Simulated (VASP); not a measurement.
# AlRh (Pm-3m) in VASP: further runs

Runs on AlRh. Level: PBEsol. Tasks: elastic constants.

Everything below comes from runs of VASP 6.6.1. Logs are shortened: lines on timing, memory, paths and dates and some standing lists are left out, and cuts for length are marked.

**1. The cell of the first run**

It takes space group Pm-3m (No. 221, cubic). Conventional cell: a = 2.942 Å, b = 2.942 Å, c = 2.942 Å, α = 90.00°, β = 90.00°, γ = 90.00°. Within 3.4 Å of Al (site symmetry m-3m) lie 8 Rh at 2.55 Å and 6 Al at 2.94 Å. Rh (site symmetry m-3m) has 8 Al at 2.55 Å and 6 Rh at 2.94 Å within 3.4 Å.

**2. Elastic constants, PBEsol**

INCAR

```
PREC = Accurate ; ENCUT = 600
EDIFF = 1E-8 ; ISMEAR = -1
SIGMA = 0.08 ; LREAL = False
LASPH = True ; NELM = 60
ALGO = Normal ; ISIF = 3
LWAVE = False ; LCHARG = False
GGA = PS ; IBRION = 6
NFREE = 2 ; POTIM = 0.015
NSW = 1
```

KPOINTS

```
Automatic mesh
0
Gamma
  16 16 16
```

POSCAR

```
AlRh
1.0
    2.9419772497      0.0000000000      0.0000000000
    0.0000000000      2.9419772497      0.0000000000
    0.0000000000      0.0000000000      2.9419772497
Al Rh
1 1
Direct
    0.0000000000      0.0000000000      0.0000000000
    0.5000000000      0.5000000000      0.5000000000
```

Potentials or basis: VASP PAW PBE potentials, release 64 (Al, Rh_pv).

Started as:

```console
> cat potpaw_PBE.64/Al/POTCAR potpaw_PBE.64/Rh_pv/POTCAR > POTCAR
> mpirun -np 1 vasp_std > vasp.out
```

OUTCAR:

```text
PREC = Accurate
   ENCUT = 600
   EDIFF = 1E-8
   ISMEAR = -1
   LREAL = False
   LASPH = True
   NELM = 60
   ISIF = 3
   GGA = PS
   IBRION = 6
   NFREE = 2
   POTIM = 0.015
   NSW = 1

 ion  position               nearest neighbor table
   1  0.000  0.000  0.000-   2 2.55   2 2.55   2 2.55   2 2.55   2 2.55   2 2.55   2 2.55   2 2.55

   2  0.500  0.500  0.500-   1 2.55   1 2.55   1 2.55   1 2.55   1 2.55   1 2.55   1 2.55   1 2.55

  LATTYP: Found a simple cubic cell.
 ALAT       =     2.9419772497

  Lattice vectors:

 A1 = (   2.9419772497,   0.0000000000,   0.0000000000)
 A2 = (   0.0000000000,   2.9419772497,   0.0000000000)
 A3 = (   0.0000000000,   0.0000000000,   2.9419772497)

Analysis of symmetry for initial positions (statically):
=====================================================================
 Subroutine PRICEL returns:
 Original cell was already a primitive cell.

 Routine SETGRP: Setting up the symmetry group for a
 simple cubic supercell.

 Subroutine GETGRP returns: Found 48 space group operations
 (whereof 48 operations were pure point group operations)
 out of a pool of 48 trial point group operations.

The static configuration has the point symmetry O_h .

Analysis of symmetry for dynamics (positions and initial velocities):
=====================================================================
 Subroutine PRICEL returns:
 Original cell was already a primitive cell.

 Routine SETGRP: Setting up the symmetry group for a
 simple cubic supercell.

 Subroutine GETGRP returns: Found 48 space group operations
 (whereof 48 operations were pure point group operations)
 out of a pool of 48 trial point group operations.

The dynamic configuration has the point symmetry O_h .

 Subroutine INISYM returns: Found 48 space group operations
 (whereof 48 operations are pure point group operations),
 and found     1 'primitive' translations

----------------------------------------------------------------------------------------

                                     Primitive cell

  volume of cell :      25.4635

  direct lattice vectors                    reciprocal lattice vectors
     2.941977250  0.000000000  0.000000000     0.339907455  0.000000000  0.000000000
     0.000000000  2.941977250  0.000000000     0.000000000  0.339907455  0.000000000
     0.000000000  0.000000000  2.941977250     0.000000000  0.000000000  0.339907455

  length of vectors
     2.941977250  2.941977250  2.941977250     0.339907455  0.339907455  0.339907455

  position of ions in fractional coordinates (direct lattice)
     0.000000000  0.000000000  0.000000000
     0.500000000  0.500000000  0.500000000

  ion indices of the primitive-cell ions
   primitive index   ion index
                 1           1
                 2           2

----------------------------------------------------------------------------------------

 KPOINTS: Automatic mesh

Automatic generation of k-mesh.
 Grid dimensions read from file:
 generate k-points for:   16   16   16

 Generating k-lattice:

  Cartesian coordinates                     Fractional coordinates (reciprocal lattice)
     0.021244216  0.000000000  0.000000000     0.062500000  0.000000000  0.000000000
     0.000000000  0.021244216  0.000000000     0.000000000  0.062500000  0.000000000
     0.000000000  0.000000000  0.021244216     0.000000000  0.000000000  0.062500000

  Length of vectors
     0.021244216  0.021244216  0.021244216

  Shift w.r.t. Gamma in fractional coordinates (k-lattice)
     0.000000000  0.000000000  0.000000000

 Subroutine IBZKPT returns following result:
 ===========================================

 Found    165 irreducible k-points:

 Following reciprocal coordinates:
            Coordinates               Weight
  0.000000  0.000000  0.000000      1.000000
  0.062500  0.000000  0.000000      6.000000
  0.125000  0.000000  0.000000      6.000000
  0.187500  0.000000  0.000000      6.000000
[... 58 lines left out ...]
     AMIX     =   0.40;   BMIX     =  1.00
     AMIX_MAG =   1.60;   BMIX_MAG =  1.00
  volume/ion in A,a.u.               =      12.73        85.92
  Fermi-wavevector in a.u.,A,eV,Ry     =   1.458343  2.755869 28.936386  2.126764
  Thomas-Fermi vector in A             =   2.575039
   LORBIT       =      0    0 simple, 1 ext, 2 COOP (PROOUT), +10 PAW based schemes
   GGA     = PS    functional components
   LHFCALC =     F    Hartree Fock is set to
   AEXX    =    0.0000 exact exchange contribution
   IVDW    =     0    specifies the selected vdW correction
   LEPSILON=     F    determine dielectric tensor
   LRPA    =     F    only Hartree local field effects (RPA)
 finite differences with symmetry
 non-spin polarized calculation
  energy-cutoff  :      600.00
  volume of cell :       25.46
 maximum number of plane-waves:       876
 NGX is ok and might be reduce to    24
   NGX = 11   NGY = 11   NGZ = 11

--------------------------------------- Ionic step        1  -------------------------------------------

 number of electron      18.0000004 magnetization

 Free energy of the ion-electron system (eV)
  ---------------------------------------------------
  ext. energy  EPLUGINS =         0.00000000
  ---------------------------------------------------
  free energy    TOTEN  =       -14.39825082 eV

  energy without entropy =      -14.38744062  energy(sigma->0) =      -14.39284572

------------------------ aborting loop because EDIFF is reached ----------------------------------------

  FORCE on cell =-STRESS in cart. coord.  units (eV):
  Direction    XX          YY          ZZ          XY          YZ          ZX
  --------------------------------------------------------------------------------------
  -------------------------------------------------------------------------------------
  Total        1.1205926      1.1205926      1.1205926      0.0000000      0.0000000     -0.0000000
  in kB       70.5083252     70.5083252     70.5083252      0.0000000      0.0000000     -0.0000000
  external PRESSURE =      70.5083252 kB  Pullay stress =       0.0000000 kB
[... 89 lines left out ...]
  FREE ENERGIE OF THE ION-ELECTRON SYSTEM (eV)
  ---------------------------------------------------
  free  energy   TOTEN  =       -14.3742993560 eV

  energy  without entropy=      -14.3634538451  energy(sigma->0) =      -14.36887660

[... ionic steps 4 to 14 ...]

--------------------------------------- Ionic step       15  -------------------------------------------

 number of electron      18.0000004 magnetization

------------------------ aborting loop because EDIFF is reached ----------------------------------------
[... 67 lines left out ...]
--------------------------------------- Ionic step       17  -------------------------------------------

 number of electron      18.0000002 magnetization

 Free energy of the ion-electron system (eV)
  ---------------------------------------------------
  ext. energy  EPLUGINS =         0.00000000
  ---------------------------------------------------
  free energy    TOTEN  =       -14.39739960 eV

  energy without entropy =      -14.38658914  energy(sigma->0) =      -14.39199437

 E-fermi :  12.1565     XC(G=0): -12.9568

 val. band max:       12.1381350710   @ k =   0.1250   0.4375   0.4375
 cond. band min:      12.1586235912   @ k =   0.5000   0.4375   0.1875
 fundamental gap:      0.0204885202
 Fermi energy:        12.1564776961

 k-point     1 :       0.0000    0.0000    0.0000
  band No.  band energies     occupation
      1     -34.6525      2.00000
      2     -34.6525      2.00000
      3     -34.6524      2.00000
      4       0.9821      2.00000
      5       6.8716      2.00000
      6       6.8718      2.00000
      7      10.3497      2.00000
      8      10.3501      2.00000
      9      10.3501      2.00000
     10      17.2827      0.00000
     11      17.2827      0.00000
     12      17.2828      0.00000
     13      21.8663      0.00000
[... 354 lines left out ...]
  band No.  band energies     occupation
      1     -34.8210      2.00000
      2     -34.6626      2.00000
      3     -34.6360      2.00000
      4       5.1212      2.00000
      5       5.2482      2.00000
      6       7.7660      2.00000
      7       8.8082      2.00000
      8       8.8091      2.00000
      9      10.3205      2.00000
     10      12.4384      0.05726
     11      18.7017      0.00000
     12      20.6768      0.00000
     13      22.8905      0.00000

 [... further k-points ...]

------------------------ aborting loop because EDIFF is reached ----------------------------------------

  FORCE on cell =-STRESS in cart. coord.  units (eV):
  Direction    XX          YY          ZZ          XY          YZ          ZX
  --------------------------------------------------------------------------------------
  -------------------------------------------------------------------------------------
  Total        1.1219387      1.1241896      1.1241896      0.0000000      0.0000000      0.0000000
  in kB       70.5930223     70.7346534     70.7346534      0.0000000      0.0000000      0.0000000
  external PRESSURE =      70.6874430 kB  Pullay stress =       0.0000000 kB
[... 17 lines left out ...]
  FREE ENERGIE OF THE ION-ELECTRON SYSTEM (eV)
  ---------------------------------------------------
  free  energy   TOTEN  =       -14.3973995984 eV

  energy  without entropy=      -14.3865891416  energy(sigma->0) =      -14.39199437

 INTERNAL STRAIN TENSORS FROM STRAINED CELLS
 ============================================

 INTERNAL STRAIN TENSOR FOR ION    1 for displacements in x,y,z  (eV/Angst):
          X           Y           Z          XY          YZ          ZX
  --------------------------------------------------------------------------------
  x     0.00000     0.00000     0.00000     0.00000     0.00000     0.00000
  y     0.00000     0.00000     0.00000     0.00000     0.00000     0.00000
  z     0.00000     0.00000     0.00000     0.00000     0.00000     0.00000

 INTERNAL STRAIN TENSORS FROM DISPLACED ATOMS
 ============================================

 INTERNAL STRAIN TENSOR FOR ION    1 for displacements in x,y,z  (eV/Angst):
          X           Y           Z          XY          YZ          ZX
  --------------------------------------------------------------------------------
  x     0.00000     0.00000     0.00000     0.00000     0.00000     0.00000
  y     0.00000     0.00000     0.00000     0.00000     0.00000     0.00000
  z     0.00000     0.00000     0.00000     0.00000     0.00000     0.00000

 INTERNAL STRAIN TENSOR FOR ION    2 for displacements in x,y,z  (eV/Angst):
          X           Y           Z          XY          YZ          ZX
  --------------------------------------------------------------------------------
  x     0.00000     0.00000     0.00000     0.00000     0.00000     0.00000
  y     0.00000     0.00000     0.00000     0.00000     0.00000     0.00000
  z     0.00000     0.00000     0.00000     0.00000     0.00000     0.00000

 Eigenvectors and eigenvalues of the dynamical matrix
 ----------------------------------------------------

   1 f  =    9.296459 THz    58.411372 2PiTHz  310.096481 cm-1    38.447046 meV
             X         Y         Z           dx          dy          dz
      0.000000  0.000000  0.000000     0.890061    0.000000    0.000000
      1.470989  1.470989  1.470989    -0.455841    0.000000    0.000000
[... 21 lines left out ...]
   6 f/i=    0.000735 THz     0.004621 2PiTHz    0.024533 cm-1     0.003042 meV
             X         Y         Z           dx          dy          dz
      0.000000  0.000000  0.000000     0.038927    0.104364   -0.442022
      1.470989  1.470989  1.470989     0.076008    0.203779   -0.863079

--------------------------------------------------------------------------------------------------------

 ELASTIC MODULI CONTR FROM IONIC RELAXATION (kBar)
 Direction    XX          YY          ZZ          XY          YZ          ZX
 --------------------------------------------------------------------------------
 XX           0.0000      0.0000      0.0000      0.0000      0.0000      0.0000
 YY           0.0000      0.0000      0.0000      0.0000      0.0000      0.0000
 ZZ           0.0000      0.0000      0.0000      0.0000      0.0000      0.0000
 XY           0.0000      0.0000      0.0000      0.0000      0.0000      0.0000
 YZ           0.0000      0.0000      0.0000      0.0000      0.0000      0.0000
 ZX           0.0000      0.0000      0.0000      0.0000      0.0000      0.0000
 --------------------------------------------------------------------------------

 TOTAL ELASTIC MODULI (kBar)
 Direction    XX          YY          ZZ          XY          YZ          ZX
 --------------------------------------------------------------------------------
 XX        3678.0036   1719.1324   1719.1324      0.0000     -0.0000      0.0000
 YY        1719.1324   3678.0036   1719.1324     -0.0000      0.0000      0.0000
 ZZ        1719.1324   1719.1324   3678.0036      0.0000      0.0000     -0.0000
 XY           0.0000     -0.0000      0.0000   1359.6564      0.0000      0.0000
 YZ          -0.0000      0.0000      0.0000      0.0000   1359.6564      0.0000
 ZX           0.0000      0.0000     -0.0000      0.0000      0.0000   1359.6564
 --------------------------------------------------------------------------------
```

Wall time 23 min (1 thread of Intel Xeon Platinum 8488C (Sapphire Rapids), shared host); peak memory 0.85 GiB.

What came out:

```
Elastic constants C11, C12, C44 : 375, 179, 136 GPa
Voigt bulk modulus              : 244 GPa
Highest phonon frequency at Γ   : 310 cm⁻¹
```

Phonon frequencies in cm⁻¹ (negative: imaginary):
```
              q point        frequencies
(0.000, 0.000, 0.000)  0 0 0 310 310 310
```

Elastic tensor in Voigt notation (GPa, in the Cartesian axes of the cell as first typed):
```
375 179 179   0   0   0
179 375 179   0   0   0
179 179 375   0   0   0
  0   0   0 136   0   0
  0   0   0   0 136   0
  0   0   0   0   0 136
```

Clamped-ion elastic tensor (GPa):
```
375 179 179   0   0   0
179 375 179   0   0   0
179 179 375   0   0   0
  0   0   0 136   0   0
  0   0   0   0 136   0
  0   0   0   0   0 136
```

On the elastic constants: the cell is under a pressure of 7.1 GPa, the mean of the first three numbers on OUTCAR's first "in kB" line. By convention, VASP's IBRION = 6 tables give the curvature of the energy in logarithmic strain, while the moduli and stability follow from the slopes of stress against strain. In a stressed cell the two differ by the pressure in the nine constants of the upper-left block (C11, C12, …, C33). So 7.1 GPa was added to those nine, and the others, such as C44, are unchanged. That makes C11 375 GPa in place of 368, and the Voigt bulk modulus 244 GPa in place of 237. The table in the OUTCAR excerpt is as VASP printed it.

Caveat: the cell is under stress, which shifts elastic constants; the PAW data sets were made with another functional, which shifts forces and pressure a little.

**3. Elastic constants, PBEsol**

This run uses another cell than the first one, of 12.35 Å³/atom.

INCAR

```
SYSTEM = AlRh
PREC = Accurate ; ENCUT = 600
EDIFF = 1E-8 ; ISMEAR = -1
SIGMA = 0.08 ; LREAL = .False.
LASPH = .True. ; NELM = 60
ALGO = Normal ; ISIF = 3
LWAVE = .False. ; LCHARG = .True.
GGA = PS ; NBANDS = 16
IBRION = 6 ; NFREE = 2
POTIM = 0.015 ; NSW = 1
```

KPOINTS

```
Automatic mesh
0
Gamma
  16 16 16
  0 0 0
```

POSCAR

```
AlRh
1.0
    2.9120138070      0.0000000000      0.0000000000
    0.0000000000      2.9120138070      0.0000000000
    0.0000000000      0.0000000000      2.9120138070
Al Rh
1 1
Direct
    0.0000000000      0.0000000000      0.0000000000
    0.5000000000      0.5000000000      0.5000000000
```

Potentials or basis: VASP PAW PBE potentials, release 64 (Al, Rh_pv).

Started as:

```console
> cat potpaw_PBE.64/Al/POTCAR potpaw_PBE.64/Rh_pv/POTCAR > POTCAR
> mpirun -np 1 vasp_std > vasp.out
```

Wall time 51 min (1 thread of Intel Xeon 8259CL, shared host); peak memory 0.93 GiB.

Results (log left out):

```
Elastic constants C11, C12, C44 : 426, 205, 151 GPa
Voigt bulk modulus              : 279 GPa
Highest phonon frequency at Γ   : 330 cm⁻¹
```

Phonon frequencies in cm⁻¹ (negative: imaginary):
```csv
q point,frequencies
"(0.000, 0.000, 0.000)",0 0 0 330 330 330
```

Elastic tensor in Voigt notation (GPa, in the Cartesian axes of the cell as first typed):
```
426 205 205   0   0   0
205 426 205   0   0   0
205 205 426   0   0   0
  0   0   0 151   0   0
  0   0   0   0 151   0
  0   0   0   0   0 151
```

Clamped-ion elastic tensor (GPa):
```
426 205 205   0   0   0
205 426 205   0   0   0
205 205 426   0   0   0
  0   0   0 151   0   0
  0   0   0   0 151   0
  0   0   0   0   0 151
```

On the elastic constants: here the cell is under a pressure of 15.1 GPa, so 15.1 GPa was added to the nine constants of the upper-left block (C11, C12, …, C33). That makes C11 426 GPa in place of 411, and the Voigt bulk modulus 279 GPa in place of 264.

Caveat: the cell is under stress, which shifts elastic constants; the PAW data sets were made with another functional, which shifts forces and pressure a little.
